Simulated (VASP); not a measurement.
# Zr7Rh8 (a cell with a defect) in VASP: single point with PBEsol

Aim: the single point of Zr7Rh8 (a cell with a defect) with PBEsol.

Program: VASP 6.6.1. These are calculated values, not measurements. Logs are shortened: lines on timing, memory, paths and dates and some standing lists are left out, and cuts for length are marked.

## (1) The cell of the first run

The cell holds a defect, 15 atoms: a = 6.555 Å, b = 6.555 Å, c = 6.555 Å, α = 90.00°, β = 90.00°, γ = 90.00°.

## (2) Single point, PBEsol

INCAR

```
ALGO = Normal ; EDIFF = 1E-7
ENCUT = 520 ; GGA = PS
ISIF = 2 ; ISMEAR = 1
LASPH = T ; LCHARG = T
LELF = T ; LREAL = Auto
LVHAR = T ; LWAVE = F
NBANDS = 115 ; NELM = 100
PREC = Accurate ; SIGMA = 0.15
```

KPOINTS

```
k-points
0
Gamma
  2 2 2
```

POSCAR

```
Zr7Rh8
1.0
    6.5552373000      0.0000000000      0.0000000000
    0.0000000000      6.5552373000      0.0000000000
    0.0000000000      0.0000000000      6.5552373000
Zr Rh
7 8
Direct
    0.2497122415      0.2498175009      0.2374983435
    0.2497351240      0.2498071275      0.7584785680
    0.2497126992      0.7498169441      0.2490712274
    0.2499096410      0.7498128252      0.7499876473
    0.7497432625      0.2498092632      0.2490669560
    0.7497357876      0.2498263488      0.7499893253
    0.7497148883      0.7498123676      0.3709202106
   -0.0031088119     -0.0030331473      0.0045571195
    0.0200705167      0.0201162817      0.4986243595
   -0.0031086594      0.5026792852      0.0045612384
    0.0200833309      0.4794814979      0.4986811080
    0.5026263504     -0.0030737255      0.0046094441
    0.4793754759      0.0202027774      0.4986249697
    0.5026361136      0.5027116257      0.0046152410
    0.4793713570      0.4794224612      0.4986086469
```

Potentials or basis: VASP PAW PBE potentials, release 64 (Zr_sv, Rh_pv).

The run is started by

```console
$ cat potpaw_PBE.64/Zr_sv/POTCAR potpaw_PBE.64/Rh_pv/POTCAR > POTCAR
$ mpirun -np 1 vasp_std > vasp.out
```

OUTCAR:

```text
EDIFF = 1E-7
   ENCUT = 520
   GGA = PS
   ISIF = 2
   ISMEAR = 1
   LASPH = T
   LREAL = Auto
   NELM = 100
   PREC = Accurate

 ion  position               nearest neighbor table
   1  0.250  0.250  0.237-  15 2.73  13 2.73   9 2.73  11 2.73   8 2.80  10 2.80  12 2.80  14 2.80
                             2 3.14   5 3.28   3 3.28   3 3.28   5 3.28   2 3.42
   2  0.250  0.250  0.758-  13 2.73  11 2.73  15 2.73   9 2.73   8 2.85  10 2.85  12 2.85  14 2.85
                             1 3.14   4 3.28   6 3.28   6 3.28   4 3.28   1 3.42
   3  0.250  0.750  0.249-  10 2.82   8 2.82  12 2.82  14 2.82   9 2.84  11 2.84  15 2.84  13 2.84
                             4 3.27   1 3.28   1 3.28   4 3.28   7 3.37   7 3.37
   4  0.250  0.750  0.750-  13 2.85  15 2.85  11 2.85   9 2.85  12 2.86  14 2.86  10 2.86   8 2.86
                             3 3.27   2 3.28   2 3.28   3 3.28
   5  0.750  0.250  0.249-  12 2.82  14 2.82   8 2.82  10 2.82  15 2.84  13 2.84   9 2.84  11 2.84
                             6 3.27   1 3.28   1 3.28   6 3.28   7 3.37   7 3.37
   6  0.750  0.250  0.750-  11 2.85  15 2.85  13 2.85   9 2.85  10 2.86   8 2.86  14 2.86  12 2.86
                             5 3.27   2 3.28   2 3.28   5 3.28
   7  0.750  0.750  0.371-   9 2.64  15 2.64  11 2.64  13 2.64  14 3.32  12 3.32  10 3.32   8 3.32
                             3 3.37   5 3.37   3 3.37   5 3.37
   8  0.997  0.997  0.005-   1 2.80   3 2.82   5 2.82   2 2.85   6 2.86   4 2.86  12 3.24  10 3.24
                             9 3.25  10 3.32  12 3.32   7 3.32   9 3.32
   9  0.020  0.020  0.499-   7 2.64   2 2.73   1 2.73   3 2.84   5 2.84   6 2.85   4 2.85  13 3.01
                            11 3.01   8 3.25   8 3.32
  10  0.997  0.503  0.005-   1 2.80   3 2.82   5 2.82   2 2.85   6 2.86   4 2.86  14 3.24   8 3.24
                            11 3.25   8 3.32  14 3.32   7 3.32  11 3.32
  11  0.020  0.479  0.499-   7 2.64   2 2.73   1 2.73   3 2.84   5 2.84   6 2.85   4 2.85  15 3.01
                             9 3.01  10 3.25  10 3.32
  12  0.503  0.997  0.005-   1 2.80   5 2.82   3 2.82   2 2.85   4 2.86   6 2.86  14 3.24   8 3.24
                            13 3.25   8 3.32  14 3.32   7 3.32  13 3.32
  13  0.479  0.020  0.499-   7 2.64   2 2.73   1 2.73   5 2.84   3 2.84   4 2.85   6 2.85  15 3.01
                             9 3.01  12 3.25  12 3.32
  14  0.503  0.503  0.005-   1 2.80   5 2.82   3 2.82   2 2.85   4 2.86   6 2.86  12 3.24  10 3.24
                            15 3.25  10 3.32  12 3.32   7 3.32  15 3.32
  15  0.479  0.479  0.499-   7 2.64   2 2.73   1 2.73   5 2.84   3 2.84   4 2.85   6 2.85  13 3.01
                            11 3.01  14 3.25  14 3.32

  LATTYP: Found a simple cubic cell.
 ALAT       =     6.5552373000

  Lattice vectors:

 A1 = (   6.5552373000,   0.0000000000,   0.0000000000)
 A2 = (   0.0000000000,   6.5552373000,   0.0000000000)
 A3 = (   0.0000000000,   0.0000000000,   6.5552373000)

Analysis of symmetry for initial positions (statically):
=====================================================================
 Subroutine PRICEL returns:
 Original cell was already a primitive cell.

 Routine SETGRP: Setting up the symmetry group for a
 simple cubic supercell.

 Subroutine GETGRP returns: Found  1 space group operations
 (whereof  1 operations were pure point group operations)
 out of a pool of 48 trial point group operations.

The static configuration has the point symmetry C_1 .

Analysis of symmetry for dynamics (positions and initial velocities):
=====================================================================
 Subroutine PRICEL returns:
 Original cell was already a primitive cell.

 Routine SETGRP: Setting up the symmetry group for a
 simple cubic supercell.

 Subroutine GETGRP returns: Found  1 space group operations
 (whereof  1 operations were pure point group operations)
 out of a pool of 48 trial point group operations.

The dynamic configuration has the point symmetry C_1 .

 Subroutine INISYM returns: Found  1 space group operations
 (whereof  1 operations are pure point group operations),
 and found     1 'primitive' translations

----------------------------------------------------------------------------------------

                                     Primitive cell

  volume of cell :     281.6860

  direct lattice vectors                    reciprocal lattice vectors
     6.555237300  0.000000000  0.000000000     0.152549779  0.000000000  0.000000000
     0.000000000  6.555237300  0.000000000     0.000000000  0.152549779  0.000000000
     0.000000000  0.000000000  6.555237300     0.000000000  0.000000000  0.152549779
[... 62 lines left out ...]

 Found      8 irreducible k-points:

 Following reciprocal coordinates:
            Coordinates               Weight
  0.000000  0.000000  0.000000      1.000000
  0.500000  0.000000  0.000000      1.000000
  0.000000  0.500000  0.000000      1.000000
  0.000000  0.000000  0.500000      1.000000
  0.500000  0.500000  0.000000      1.000000
  0.000000  0.500000  0.500000      1.000000
  0.500000  0.000000  0.500000      1.000000
  0.500000  0.500000  0.500000      1.000000
   k-points           NKPTS =      8   k-points in BZ     NKDIM =      8   number of bands    NBANDS=    115
   number of dos      NEDOS =    301   number of ions     NIONS =     15
   total plane-waves  NPLWV = 125000
   dimension x,y,z NGX =    50 NGY =   50 NGZ =   50
   dimension x,y,z NGXF=   100 NGYF=  100 NGZF=  100
   ions per type =               7   8
   NGX,Y,Z   is equivalent  to a cutoff of  12.68, 12.68, 12.68 a.u.
   NGXF,Y,Z  is equivalent  to a cutoff of  25.36, 25.36, 25.36 a.u.
 SYSTEM =  unknown system
   PREC   = accura    normal or accurate (medium, high low for compatibility)
   ISTART =      0    job   : 0-new  1-cont  2-samecut
   ICHARG =      2    charge: 1-file 2-atom 10-const
   ISPIN  =      1    spin polarized calculation?
   LNONCOLLINEAR =      F non collinear calculations
   LSORBIT =      F    spin-orbit coupling
   LASPH  =      T    aspherical Exc in radial PAW
   ENCUT  =  520.0 eV  38.22 Ry    6.18 a.u.  12.19 12.19 12.19*2*pi/ulx,y,z
   NELM   =    100;   NELMIN=  2; NELMDL= -5     # of ELM steps
   EDIFF  = 0.1E-06   stopping-criterion for ELM
   LREAL  =      T    real-space projection
   EDIFFG = 0.1E-05   stopping-criterion for IOM
   NSW    =      0    number of steps for IOM
   IBRION =     -1    ionic relax: 0-MD 1-quasi-New 2-CG
   NFREE  =      0    steps in history (QN), initial steepest desc. (CG)
   ISIF   =      2    stress and relaxation
   ISYM   =      2    0-nonsym 1-usesym 2-fastsym
   POTIM  = 0.5000    time-step for ionic-motion
   TEBEG  =    0.0;   TEEND  =   0.0 temperature during run
   PSTRESS=    0.0 pullay stress
   NELECT =     204.0000    total number of electrons
   NUPDOWN=      -1.0000    fix difference up-down
   EMIN   =  10.00;   EMAX   =-10.00  energy-range for DOS
   EFERMI =   0.00;   METHOD = LEGACY
   ISMEAR =     1;   SIGMA  =   0.15  broadening in eV -4-tet -1-fermi 0-gaus
   EFERMI_NEDOS =   21; number of points for ismear=-14 and -15
   IALGO  =     38    algorithm
   IMIX   =      4    mixing-type and parameters
     AMIX     =   0.40;   BMIX     =  1.00
     AMIX_MAG =   1.60;   BMIX_MAG =  1.00
  volume/ion in A,a.u.               =      18.78       126.73
  Fermi-wavevector in a.u.,A,eV,Ry     =   1.470155  2.778190 29.407031  2.161356
  Thomas-Fermi vector in A             =   2.585446
   LORBIT       =      0    0 simple, 1 ext, 2 COOP (PROOUT), +10 PAW based schemes
   GGA     = PS    functional components
   LHFCALC =     F    Hartree Fock is set to
   AEXX    =    0.0000 exact exchange contribution
   IVDW    =     0    specifies the selected vdW correction
   LEPSILON=     F    determine dielectric tensor
   LRPA    =     F    only Hartree local field effects (RPA)
 non-spin polarized calculation
 Methfessel and Paxton  Order N= 1 SIGMA  =   0.15
  energy-cutoff  :      520.00
  volume of cell :      281.69
 maximum number of plane-waves:      7660
 NGX is ok and might be reduce to    50
   NGX = 25   NGY = 25   NGZ = 25

 number of electron     203.9999982 magnetization

 Free energy of the ion-electron system (eV)
  ---------------------------------------------------
  ext. energy  EPLUGINS =         0.00000000
  ---------------------------------------------------
  free energy    TOTEN  =      -136.55656883 eV

  energy without entropy =     -136.54418723  energy(sigma->0) =     -136.55244163

 E-fermi :   9.3986     XC(G=0): -12.1802

 val. band max:        9.3920355160   @ k =   0.5000   0.5000   0.0000
 cond. band min:       9.4012417656   @ k =   0.0000   0.5000   0.0000
 fundamental gap:      0.0092062496
 Fermi energy:         9.3985809651

 k-point     1 :       0.0000    0.0000    0.0000
  band No.  band energies     occupation
      1     -39.6459      2.00000
      2     -39.5919      2.00000
      3     -39.5884      2.00000
      4     -39.4154      2.00000
      5     -39.4145      2.00000
      6     -39.2762      2.00000
[... 925 lines left out ...]
    113      11.3034     -0.00000
    114      11.3034     -0.00000
 [bands above 114 left out]

------------------------ aborting loop because EDIFF is reached ----------------------------------------

  FORCE on cell =-STRESS in cart. coord.  units (eV):
  Direction    XX          YY          ZZ          XY          YZ          ZX
  --------------------------------------------------------------------------------------
  -------------------------------------------------------------------------------------
  Total      -10.9596168    -10.9595434    -11.4050500      0.0004836      0.0002063      0.0016983
  in kB      -62.3362535    -62.3358362    -64.8697948      0.0027504      0.0011732      0.0096596
  external PRESSURE =     -63.1806282 kB  Pullay stress =       0.0000000 kB

 VOLUME and BASIS-vectors are now :
 -----------------------------------------------------------------------------
  energy-cutoff  :      520.00
  volume of cell :      281.69
      direct lattice vectors                 reciprocal lattice vectors
     6.555237300  0.000000000  0.000000000     0.152549779  0.000000000  0.000000000
     0.000000000  6.555237300  0.000000000     0.000000000  0.152549779  0.000000000
     0.000000000  0.000000000  6.555237300     0.000000000  0.000000000  0.152549779

 POSITION                                       TOTAL-FORCE (eV/Angst)
 -----------------------------------------------------------------------------------
      1.63692      1.63761      1.55686         0.000084      0.000175      0.021467
      1.63707      1.63754      4.97201         0.000626      0.000683     -0.024005
      1.63693      4.91523      1.63272         0.000141     -0.000110      0.032248
      1.63822      4.91520      4.91635        -0.000587     -0.001144      0.020766
      4.91474      1.63756      1.63269        -0.000257      0.000331      0.032425
      4.91470      1.63767      4.91636        -0.001555     -0.000931      0.020656
      4.91456      4.91520      2.43147        -0.001302     -0.000418     -0.471312
      6.53486      6.53535      0.02987         0.000367     -0.000444      0.058600
      0.13157      0.13187      3.26860        -0.020121     -0.020036      0.033334
      6.53486      3.29518      0.02990         0.001097      0.000963      0.059161
      0.13165      3.14311      3.26897        -0.020895      0.020092      0.033124
      3.29484      6.53509      0.03022         0.000851      0.001324      0.059116
      3.14242      0.13243      3.26861         0.020529     -0.021099      0.032496
      3.29490      3.29539      0.03025         0.000249     -0.000474      0.058927
      3.14239      3.14273      3.26850         0.020772      0.021087      0.032997
 -----------------------------------------------------------------------------------
    total drift:                               -0.006313     -0.005392     -0.014859

  FREE ENERGIE OF THE ION-ELECTRON SYSTEM (eV)
  ---------------------------------------------------
  free  energy   TOTEN  =      -136.5565688284 eV

  energy  without entropy=     -136.5441872279  energy(sigma->0) =     -136.55244163
```

It took 7.7 min on 1 thread of Intel Xeon 6975P-C (Granite Rapids), shared host; peak memory 0.44 GiB.

Results:

```yaml
Free_energy: -136.5566 eV
Pressure: -6.3 GPa
Largest_force: 0.471 eV/Å
Band_gap_on_the_k_mesh: zero (bands 102 and 103 overlap by 1.08 eV)
```

Forces on the atoms (eV/Å):
```
Zr   0.000  0.000  0.021
Zr   0.001  0.001 -0.024
Zr   0.000  0.000  0.032
Zr  -0.001 -0.001  0.021
Zr   0.000  0.000  0.032
Zr  -0.002 -0.001  0.021
Zr  -0.001  0.000 -0.471
Rh   0.000  0.000  0.059
Rh  -0.020 -0.020  0.033
Rh   0.001  0.001  0.059
Rh  -0.021  0.020  0.033
Rh   0.001  0.001  0.059
Rh   0.021 -0.021  0.032
Rh   0.000  0.000  0.059
Rh   0.021  0.021  0.033
```

Stress tensor (GPa, compression positive):
```
-6.23  0.00  0.00
 0.00 -6.23  0.00
 0.00  0.00 -6.49
```

Levels at points of the mesh, in eV from the Fermi level:
```tsv
k point	band 98	band 99	band 100	band 101	band 102	band 103	band 104	band 105	band 106	band 107
(0.00, 0.00, 0.00)	-0.68	-0.58	-0.56	0.13	0.22	0.31	0.31	0.45	0.45	0.53
(0.50, 0.00, 0.00)	-0.50	-0.37	-0.18	-0.18	-0.13	-0.08	0.00	0.09	0.52	0.56
(0.00, 0.50, 0.00)	-0.50	-0.37	-0.18	-0.18	-0.13	-0.08	0.00	0.09	0.52	0.56
(0.00, 0.00, 0.50)	-0.33	-0.28	-0.28	-0.23	-0.13	-0.13	0.14	0.14	0.31	0.48
(0.50, 0.50, 0.00)	-0.94	-0.35	-0.09	-0.08	-0.01	-0.01	0.04	0.47	0.95	0.95
(0.00, 0.50, 0.50)	-0.73	-0.67	-0.38	-0.31	-0.05	0.08	0.13	0.67	0.83	0.94
(0.50, 0.00, 0.50)	-0.73	-0.67	-0.38	-0.31	-0.05	0.08	0.13	0.67	0.83	0.94
(0.50, 0.50, 0.50)	-1.59	-1.57	-1.57	0.93	0.95	1.02	1.07	1.07	1.29	1.29
```

Caveat: the k points lie up to 0.48 Å⁻¹ apart, too coarse for converged energies and pressures of a metal; the PAW data sets were made with another functional, which shifts forces and pressure a little.
